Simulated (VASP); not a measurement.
**CaHN (strained database structure): a r²SCAN single-point calculation in VASP**

INCAR

```
LCHARG = .FALSE.
EDIFF = 1E-7
NELM = 120
NSW = 0
LWAVE = .FALSE.
NBANDS = 15
METAGGA = R2SCAN
ENCUT = 520
ALGO = Normal
LASPH = .TRUE.
IBRION = -1
SIGMA = 0.01
ISIF = 2
ISMEAR = 0
PREC = Accurate
LREAL = .FALSE.
```

KPOINTS

```
KPOINTS created by Atomic Simulation Environment
0
Gamma
10 10 10
0 0 0
```

KPOINTS_OPT

```
special points
9
Reciprocal
0.0000000000 0.0000000000 0.0000000000 1
0.0000000000 0.0000000000 0.5000000000 1
0.2500000000 0.2500000000 0.2500000000 1
0.0000000000 0.5000000000 0.0000000000 1
0.5000000000 0.5000000000 -0.5000000000 1
0.3469015169 0.6530984831 -0.3469015169 1
-0.3469015169 0.3469015169 0.3469015169 1
-0.1938030337 0.1938030337 0.5000000000 1
0.5000000000 0.5000000000 -0.1938030337 1
```

POSCAR

```
Ca H  N
 1.0000000000000000
    -1.7830847443000000    1.7830847443000000    2.8289453934000002
     1.7830847443000000   -1.7830847443000000    2.8289453934000002
     1.7830847443000000    1.7830847443000000   -2.8289453934000002
 Ca  H   N
   1   1   1
Cartesian
  0.0000000000000000 -0.0000000000000000  0.2963501076414781
  0.0000000000000000 -0.0000000000000000  3.6191344365471938
 -0.0000000000000000  0.0000000000000000  2.5910955185221147
```

VASP ran with the recommended PBE PAW datasets (16 valence electrons in the cell).

Command

```
mpirun -np 1 vasp_std
```

OSZICAR

```
N       E                     dE             d eps       ncg     rms          rms(c)
DAV:   1     0.979553195143E+02    0.97955E+02   -0.76413E+03  3060   0.104E+03
DAV:   2    -0.219006342027E+02   -0.11986E+03   -0.11185E+03  3754   0.284E+02
DAV:   3    -0.282609532469E+02   -0.63603E+01   -0.62838E+01  4394   0.611E+01
DAV:   4    -0.286309838496E+02   -0.37003E+00   -0.36986E+00  4017   0.123E+01
DAV:   5    -0.286331979549E+02   -0.22141E-02   -0.22141E-02  4017   0.112E+00    0.865E+00
DAV:   6    -0.221424535714E+02    0.64907E+01   -0.54385E+00  4173   0.210E+01    0.335E+00
DAV:   7    -0.222942586606E+02   -0.15181E+00   -0.43788E-01  3179   0.505E+00    0.244E+00
DAV:   8    -0.223090729657E+02   -0.14814E-01   -0.12077E-01  3172   0.339E+00    0.937E-01
DAV:   9    -0.222948698736E+02    0.14203E-01   -0.39597E-02  3879   0.165E+00    0.175E-01
DAV:  10    -0.222950532877E+02   -0.18341E-03   -0.23977E-03  3417   0.456E-01    0.566E-02
DAV:  11    -0.222950612147E+02   -0.79270E-05   -0.15582E-04  3816   0.128E-01    0.227E-02
DAV:  12    -0.222950664830E+02   -0.52683E-05   -0.90757E-05  3669   0.587E-02    0.154E-02
DAV:  13    -0.222950630498E+02    0.34332E-05   -0.12783E-05  3536   0.291E-02    0.290E-03
DAV:  14    -0.222950632437E+02   -0.19392E-06   -0.63256E-07  3452   0.762E-03    0.106E-03
DAV:  15    -0.222950632386E+02    0.50654E-08   -0.36224E-08  2174   0.193E-03
   1 F= -.22295063E+02 E0= -.22295063E+02  d E =-.648327-167
       N       E                     dE             ncg
DAV:   1     0.133991015647E+04   -0.58864E+04      270
DAV:   2     0.353287921151E+03   -0.98662E+03      319
DAV:   3     0.307413923458E+03   -0.45874E+02      431
DAV:   4     0.305953138576E+03   -0.14608E+01      316
DAV:   5     0.305942325042E+03   -0.10814E-01      386
DAV:   6     0.305942194639E+03   -0.13040E-03      308
DAV:   7     0.305942193164E+03   -0.14753E-05      415
DAV:   8     0.305942193154E+03   -0.97928E-08      219
```

From OUTCAR

```
k-points           NKPTS =    102   k-points in BZ     NKDIM =    102   number of bands    NBANDS=     15

   NELECT =      16.0000    total number of electrons

   dimension x,y,z NGX =    28 NGY =   28 NGZ =   28
   dimension x,y,z NGXF=    56 NGYF=   56 NGZF=   56

  energy-cutoff  :      520.00
  volume of cell :       35.98
      direct lattice vectors                 reciprocal lattice vectors
    -1.783084744  1.783084744  2.828945393     0.000000000  0.280412920  0.176744309
     1.783084744 -1.783084744  2.828945393     0.280412920  0.000000000  0.176744309
     1.783084744  1.783084744 -2.828945393     0.280412920  0.280412920  0.000000000

 k-points in reciprocal lattice and weights: KPOINTS created by Atomic Simulation Env
   0.00000000  0.00000000  0.00000000       0.001
   0.10000000 -0.00000000  0.00000000       0.008
   0.20000000 -0.00000000  0.00000000       0.008
   0.30000000  0.00000000  0.00000000       0.008
   0.40000000  0.00000000  0.00000000       0.008
   0.50000000  0.00000000  0.00000000       0.004
   0.10000000  0.10000000  0.00000000       0.008
   0.20000000  0.10000000  0.00000000       0.016
   ...

 E-fermi :   2.5344

 k-point     1 :       0.0000    0.0000    0.0000
  band No.  band energies     occupation
      1     -38.2971      2.00000
      2     -18.4446      2.00000
      3     -18.3015      2.00000
      4     -18.3014      2.00000
      5     -12.6522      2.00000
      6      -1.4482      2.00000
      7       2.3411      2.00000
      8       2.3411      2.00000
      9       5.0645      0.00000
     10       7.2836      0.00000
     11       8.2749      0.00000
     12       8.2749      0.00000
     13       8.2979      0.00000
     14       9.2240      0.00000
     15      15.0133      0.00000

 k-point     2 :       0.1000   -0.0000    0.0000
  band No.  band energies     occupation
      1     -38.2937      2.00000
      2     -18.4624      2.00000
      3     -18.3360      2.00000
      4     -18.3020      2.00000
      5     -12.5751      2.00000
      6      -1.5655      2.00000
      7       2.0211      2.00000
      8       2.2599      2.00000
      9       5.4678      0.00000
     10       7.3178      0.00000
     11       7.9184      0.00000
     12       8.1949      0.00000
     13       8.9434      0.00000
     14       9.5852      0.00000
     15      15.3005      0.00000

 k-point     3 :       0.2000   -0.0000    0.0000
  band No.  band energies     occupation
      1     -38.2847      2.00000
      2     -18.5367      2.00000
      3     -18.3942      2.00000
      4     -18.3035      2.00000
      5     -12.3757      2.00000
      6      -1.8684      2.00000
      7       1.4096      2.00000
      8       2.0505      2.00000
      9       6.2230      0.00000
     10       7.4249      0.00000
     11       8.1194      0.00000
     12       8.2730      0.00000
     13       9.6841      0.00000
     14      10.2506      0.00000
     15      15.4743      0.00000

 k-point     4 :       0.3000    0.0000    0.0000
  band No.  band energies     occupation
      1     -38.2736      2.00000
      2     -18.6588      2.00000
      3     -18.4275      2.00000
      4     -18.3053      2.00000
      5     -12.1321      2.00000
      6      -2.2375      2.00000
      7       0.8553      2.00000
      8       1.7999      2.00000
      9       6.6987      0.00000
     10       7.9988      0.00000
     11       8.6482      0.00000
     12       8.7204      0.00000
     13      10.3300      0.00000
     14      10.7954      0.00000
     15      14.7730      0.00000

 k-point     5 :       0.4000    0.0000    0.0000
  band No.  band energies     occupation
      1     -38.2646      2.00000
      2     -18.7606      2.00000
      3     -18.4458      2.00000
      4     -18.3067      2.00000
      5     -11.9362      2.00000
      6      -2.5340      2.00000
      7       0.4905      2.00000
      8       1.6050      2.00000
      9       7.0267      0.00000
     10       8.4998      0.00000
     11       9.1842      0.00000
     12       9.4333      0.00000
     13      10.9606      0.00000
     14      10.9774      0.00000
     15      13.7277      0.00000

 k-point     6 :       0.5000    0.0000    0.0000
  band No.  band energies     occupation
      1     -38.2611      2.00000
      2     -18.7991      2.00000
      3     -18.4520      2.00000
      4     -18.3072      2.00000
      5     -11.8613      2.00000
      6      -2.6472      2.00000
      7       0.3647      2.00000
      8       1.5325      2.00000
      9       7.2160      0.00000
     10       8.5570      0.00000
     11       9.4934      0.00000
     12       9.7900      0.00000
     13      10.9263      0.00000
     14      11.5359      0.00000
     15      12.9498      0.00000

 k-point     7 :       0.1000    0.1000    0.0000
  band No.  band energies     occupation
      1     -38.2889      2.00000
      2     -18.5042      2.00000
      3     -18.3433      2.00000
      4     -18.3243      2.00000
      5     -12.4728      2.00000
      6      -1.8226      2.00000
      7       1.8137      2.00000
      8       2.1424      2.00000
      9       6.0154      0.00000
     10       7.3055      0.00000
     11       8.0897      0.00000
     12       8.3987      0.00000
     13       8.9926      0.00000
     14      10.0197      0.00000
     15      15.6445      0.00000

 k-point     8 :       0.2000    0.1000    0.0000
  band No.  band energies     occupation
      1     -38.2794      2.00000
      2     -18.5863      2.00000
      3     -18.3875      2.00000
      4     -18.3319      2.00000
      5     -12.2794      2.00000
      6      -2.1536      2.00000
      7       1.3444      2.00000
      8       1.9193      2.00000
      9       6.7365      0.00000
     10       7.5142      0.00000
     11       8.4163      0.00000
     12       8.6634      0.00000
     13       9.5767      0.00000
     14      10.5384      0.00000
     15      15.4031      0.00000

 k-point     9 :       0.3000    0.1000    0.0000
  band No.  band energies     occupation
      1     -38.2689      2.00000
      2     -18.6877      2.00000
      3     -18.4265      2.00000
      4     -18.3327      2.00000
      5     -12.0710      2.00000
      6      -2.4447      2.00000
      7       0.8712      2.00000
      8       1.6880      2.00000
      9       7.1129      0.00000
     10       8.1044      0.00000
     11       8.8200      0.00000
     12       9.2016      0.00000
     13      10.3345      0.00000
     14      10.8818      0.00000
     15      14.1948      0.00000

 k-point    10 :       0.4000    0.1000    0.0000
  band No.  band energies     occupation
      1     -38.2613      2.00000
      2     -18.7617      2.00000
      3     -18.4504      2.00000
      4     -18.3313      2.00000
      5     -11.9259      2.00000
      6      -2.5989      2.00000
      7       0.5402      2.00000
      8       1.5255      2.00000
      9       7.2885      0.00000
     10       8.4167      0.00000
     11       9.3752      0.00000
     12       9.5930      0.00000
     13      10.8046      0.00000
     14      11.4881      0.00000
     15      13.0658      0.00000

 k-point    11 :       0.5000    0.1000    0.0000
  band No.  band energies     occupation
      1     -38.2596      2.00000
      2     -18.7751      2.00000
      3     -18.4601      2.00000
      4     -18.3280      2.00000
      5     -11.8980      2.00000
      6      -2.5549      2.00000
      7       0.4096      2.00000
      8       1.4838      2.00000
      9       7.1103      0.00000
     10       8.4886      0.00000
     11       9.4689      0.00000
     12       9.7712      0.00000
     13      10.9685      0.00000
     14      11.5267      0.00000
     15      13.0972      0.00000

 k-point    12 :      -0.4000    0.1000    0.0000
  band No.  band energies     occupation
      1     -38.2644      2.00000
      2     -18.7194      2.00000
      3     -18.4568      2.00000
      4     -18.3242      2.00000
      5     -11.9970      2.00000
      6      -2.3153      2.00000
      7       0.4953      2.00000
      8       1.5758      2.00000
      9       6.7475      0.00000
     10       8.0876      0.00000
     11       9.2069      0.00000
     12       9.5326      0.00000
     13      10.6240      0.00000
     14      11.1214      0.00000
     15      14.2033      0.00000

 k-point    13 :      -0.3000    0.1000   -0.0000
  band No.  band energies     occupation
      1     -38.2739      2.00000
      2     -18.6112      2.00000
      3     -18.4423      2.00000
      4     -18.3216      2.00000
      5     -12.1860      2.00000
      6      -1.9623      2.00000
      7       0.7931      2.00000
      8       1.7722      2.00000
      9       6.4411      0.00000
     10       7.4127      0.00000
     11       8.7465      0.00000
     12       8.9044      0.00000
     13       9.9925      0.00000
     14      10.9565      0.00000
     15      15.2158      0.00000

 ...

  Total       -0.4388213     -0.4388213      0.0988864      0.0000000     -0.0000000      0.0000000
  in kB      -19.5420340    -19.5420340      4.4037113      0.0000000     -0.0000000      0.0000000
  external PRESSURE =     -11.5601189 kB  Pullay stress =       0.0000000 kB

 POSITION                                       TOTAL-FORCE (eV/Angst)
 -----------------------------------------------------------------------------------
      0.00000      0.00000      0.29635        -0.000000     -0.000000     -0.052048
      0.00000      0.00000      3.61913         0.000000      0.000000      0.090045
      0.00000      0.00000      2.59110         0.000000      0.000000     -0.037997
 -----------------------------------------------------------------------------------
    total drift:                               -0.000001     -0.000001     -0.003766

  FREE ENERGIE OF THE ION-ELECTRON SYSTEM (eV)
  ---------------------------------------------------
  free  energy   TOTEN  =       -22.2950632386 eV

  energy  without entropy=      -22.2950632386  energy(sigma->0) =      -22.29506324
```

* gap between bands v and c: 2.72 eV
* least direct gap: 2.72 eV
* pressure: -1.2 GPa
* largest force: 0.09 eV/Å

Band v is the last that the valence electrons fill when counted band by band, and c is the next.

The run took about 2.8 min on one core of a shared host (Intel Xeon Platinum 8488C) and held 0.24 GiB at most.
